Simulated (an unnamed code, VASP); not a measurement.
# SnP in two plane-wave programs, part 2 of 2

Wanted: the spread between two codes on one cell, functional and k mesh. The cell is taken from a series of runs on this material, whose earlier steps may have relaxed, scaled, displaced or heated it; both programs get it as it stands.

VASP 6.6.1 and the unnamed code.

So far: The structure; the unnamed code: zone-centre phonons, PBEsol with D3(BJ); VASP: zone-centre phonons, PBEsol with D3(BJ).

**3. VASP: zone-centre phonons, PBEsol with D3(BJ) (continued)**

Level of this step: PBEsol with D3(BJ); plane waves and PAW (Sn_d, P) (VASP).

Numbers of over 12 decimals in the logs are rounded to 6 here.

From OUTCAR (step 3):

```text
ion  position               nearest neighbor table
   1  0.500  0.500  0.500-   2 2.72   2 2.72   2 2.72   2 2.72   2 2.72   2 2.72
   2  0.000  0.000  0.000-   1 2.72   1 2.72   1 2.72   1 2.72   1 2.72   1 2.72

  LATTYP: Found a face centered cubic cell.
 ALAT       =     5.4487953360

 Subroutine GETGRP returns: Found 48 space group operations
 (whereof 48 operations were pure point group operations)

The static configuration has the point symmetry O_h .

 Found     72 irreducible k-points:

   k-points           NKPTS =     72   k-points in BZ     NKDIM =     72   number of bands    NBANDS=     15

   dimension x,y,z NGX =    28 NGY =   28 NGZ =   28
   dimension x,y,z NGXF=    56 NGYF=   56 NGZF=   56

   ENCUT  =  500.0 eV  36.75 Ry    6.06 a.u.   7.02  7.02  7.02*2*pi/ulx,y,z

   NELECT =      19.0000    total number of electrons

 k-points in reciprocal lattice and weights: Automatic mesh
   0.00000000  0.00000000  0.00000000       0.001
   0.08333333  0.00000000  0.00000000       0.005
   0.16666667  0.00000000  0.00000000       0.005
   0.25000000  0.00000000  0.00000000       0.005
   0.33333333  0.00000000  0.00000000       0.005
   0.41666667  0.00000000  0.00000000       0.005
   0.50000000  0.00000000  0.00000000       0.002
   0.08333333  0.08333333  0.00000000       0.003
   0.16666667  0.08333333  0.00000000       0.014
[...]
-0.33333333  0.50000000  0.16666667       0.007
  -0.25000000  0.50000000  0.25000000       0.003

 Edisp (eV)   -0.78932

 average (electrostatic) potential at core
       1 -98.1303       2 -79.8623

 E-fermi :   8.8505

 k-point     1 :       0.0000    0.0000    0.0000
  band No.  band energies     occupation
    ...
      6      -4.9417      2.00000
      7       7.3796      2.00000
      8       7.3805      2.00000
      9       7.3805      2.00000
     10       7.4451      2.00000
     11      14.4181      0.00000
     12      14.4181      0.00000
     13      14.4249      0.00000
     14      15.0251      0.00000
     15      15.0315      0.00000

 k-point     2 :       0.0833    0.0000    0.0000
  band No.  band energies     occupation
    ...
      6      -4.8449      2.00000
      7       5.9828      2.00000
      8       7.3866      2.00000
      9       7.3873      2.00000
     10       8.6503      2.06772
     11      13.8044      0.00000
     12      14.0579      0.00000
     13      14.0644      0.00000
     14      14.8006      0.00000
     15      14.8056      0.00000

 k-point     3 :       0.1667    0.0000    0.0000
  band No.  band energies     occupation
    ...
      5     -12.7258      2.00000
      6      -4.5560      2.00000
      7       4.4722      2.00000
      8       7.4166      2.00000
      9       7.4172      2.00000
     10       9.5344     -0.00000
     11      12.9168      0.00000
     12      12.9175      0.00000
     13      13.0649      0.00000
     14      15.1792      0.00000
    ...

 Edisp (eV)   -0.78932

  Total       0.01542     0.00582     0.00582    -0.00000    -0.00000     0.00000
  in kB       0.61106     0.23064     0.23064    -0.00000    -0.00000     0.00000
  external pressure =        0.36 kB  Pullay stress =        0.00 kB

  energy-cutoff  :      500.00
  volume of cell :       40.44
      direct lattice vectors                 reciprocal lattice vectors
     0.000000000  2.724397668  2.724397668    -0.183526805  0.183526805  0.183526805
     2.724397668  0.000000000  2.724397668     0.183526805 -0.183526805  0.183526805
     2.724397668  2.724397668  0.000000000     0.183526805  0.183526805 -0.183526805

 POSITION                                       TOTAL-FORCE (eV/Angst)
 -----------------------------------------------------------------------------------
      2.72440      2.72440      2.72440        -0.033734      0.000000      0.000000
     -0.01500      0.00000      0.00000         0.033734      0.000000      0.000000
 -----------------------------------------------------------------------------------
    total drift:                                0.000022      0.000000      0.000000

  FREE ENERGIE OF THE ION-ELECTRON SYSTEM (eV)
  ---------------------------------------------------
  free  energy   TOTEN  =       -10.9252488381 eV

  energy  without entropy=      -10.9259661637  energy(sigma->0) =      -10.92548795

 Eigenvectors and eigenvalues of the dynamical matrix
 ----------------------------------------------------

   1 f  =    4.735546 THz    29.754314 2PiTHz  157.960816 cm-1    19.584636 meV
             X         Y         Z           dx          dy          dz
      2.724398  2.724398  2.724398     0.000000    0.000000   -0.456288
      0.000000  0.000000  0.000000     0.000000    0.000000    0.889832

   2 f  =    4.735546 THz    29.754314 2PiTHz  157.960816 cm-1    19.584636 meV
             X         Y         Z           dx          dy          dz
      2.724398  2.724398  2.724398    -0.382728   -0.248432   -0.000000
      0.000000  0.000000  0.000000     0.746378    0.484480   -0.000000

   3 f  =    4.735546 THz    29.754314 2PiTHz  157.960816 cm-1    19.584636 meV
             X         Y         Z           dx          dy          dz
      2.724398  2.724398  2.724398    -0.248432    0.382728    0.000000
      0.000000  0.000000  0.000000     0.484480   -0.746378    0.000000

   4 f/i=    0.007413 THz     0.046576 2PiTHz    0.247263 cm-1     0.030657 meV
             X         Y         Z           dx          dy          dz
      2.724398  2.724398  2.724398    -0.066651    0.885439   -0.057942
      0.000000  0.000000  0.000000    -0.034177    0.454035   -0.029711

   5 f/i=    0.007413 THz     0.046576 2PiTHz    0.247263 cm-1     0.030657 meV
             X         Y         Z           dx          dy          dz
      2.724398  2.724398  2.724398     0.887310    0.066920    0.001957
      0.000000  0.000000  0.000000     0.454995    0.034315    0.001004

   6 f/i=    0.007413 THz     0.046576 2PiTHz    0.247263 cm-1     0.030657 meV
             X         Y         Z           dx          dy          dz
      2.724398  2.724398  2.724398    -0.006305    0.057631    0.887941
      0.000000  0.000000  0.000000    -0.003233    0.029552    0.455319

 ELASTIC MODULI CONTR FROM IONIC RELAXATION (kBar)
 Direction    XX          YY          ZZ          XY          YZ          ZX
 --------------------------------------------------------------------------------
 XX           0.0000      0.0000      0.0000      0.0000      0.0000      0.0000
 YY           0.0000      0.0000      0.0000      0.0000      0.0000      0.0000
 ZZ           0.0000      0.0000      0.0000      0.0000      0.0000      0.0000
 XY           0.0000      0.0000      0.0000      0.0000      0.0000      0.0000
 YZ           0.0000      0.0000      0.0000      0.0000      0.0000      0.0000
 ZX           0.0000      0.0000      0.0000      0.0000      0.0000      0.0000
 --------------------------------------------------------------------------------

 total charge
# of ion       s       p       d       tot
------------------------------------------
    1        1.204   1.005  10.053  12.262
    2        1.070   1.397   0.000   2.467
--------------------------------------------------
tot          2.274   2.402  10.053  14.729

[... 3 further parts left out ...]
```

CONTCAR:

```
SnP
   1.00000000000000
     0.0000000000000000    2.7243976679999999    2.7243976679999999
     2.7243976679999999    0.0000000000000000    2.7243976679999999
     2.7243976679999999    2.7243976679999999    0.0000000000000000
  Sn              P
     1     1
Direct
     0.5000000000000000    0.5000000000000000    0.5000000000000000
     0.0027529020774364   -0.0027529020774364   -0.0027529020774364
```

This run has no spin polarisation. Its electron count is odd, so without a moment it is a metal by construction. The last energy, forces, stress and levels in OUTCAR belong to the last displaced cell, not to the cell of POSCAR.

Levels, forces or a CONTCAR printed for this step are those of its last displaced cell, not of the structure at rest.

**4. Comparison**

Known differences besides the potentials themselves: the cutoff is 420 eV in the unnamed code and 500 eV in VASP; the unnamed code makes its cores anew for this functional, VASP keeps those of its PBE data sets; the unnamed code takes the dispersion share of the force constants at frozen C6 weights, VASP differentiates the full forces; VASP uses finite displacements, the unnamed code perturbation theory. Total energies have different zeros and are not compared.

Both answers:

```csv
quantity,unnamed code,VASP,difference
optical mode 1 to 3 (cm⁻¹),158.8,158.0,+0.53 %
```

Modes are paired by rising frequency, not by their patterns, so a pair may set unlike modes beside each other; they are those without the splitting of longitudinal modes.

**5. Outcome**

| Quantity | Value |
| --- | --- |
| r.m.s. difference of the optical zone-centre modes, each program's sorted by frequency (zone-centre phonons, PBEsol with D3(BJ)) | 0.84 cm⁻¹ |
| difference in optical mode 1 to 3 (zone-centre phonons, PBEsol with D3(BJ)) | +0.5 % |

**Reading.** The r.m.s. difference of the optical zone-centre modes, each program's sorted by frequency is 0.84 cm⁻¹ (zone-centre phonons, PBEsol with D3(BJ)). Among the rows given in per cent, the largest difference of the zone-centre phonons, PBEsol with D3(BJ) pair is in optical mode 1 to 3, +0.5 %. Such differences can come from data sets, numerical settings and the points named under the comparisons, not from the functional's error against experiment.

Measured cost of the runs behind these results (PBEsol+D3(BJ), SnP, 2 atoms, k-mesh 12×12×12):

| program | run | cutoff | hardware | wall time |
| --- | --- | --- | --- | --- |
| VASP | finite displacements | 500 eV | 2 MPI ranks of Intel Xeon 6975P-C (Granite Rapids), shared host | not given |
| unnamed code | DFPT phonons | 420 eV | 4 threads of Arm Neoverse N1, overloaded host | 26 s |

[Lines on the potential files, build, host, timing and source positions are cut from VASP's logs without a mark.]

[Logs are printed without paths, hosts, clocks, repeated set-up lines and the standing remarks that a program may print on its own settings, such as how far it seeks lower states.]

[Hosts, paths, dates, database ids (printed as entryN), source tags and the programs' standing remarks are cut or masked in the printed files.]

[VASP runs that did not converge can be left out without a line of their own.]
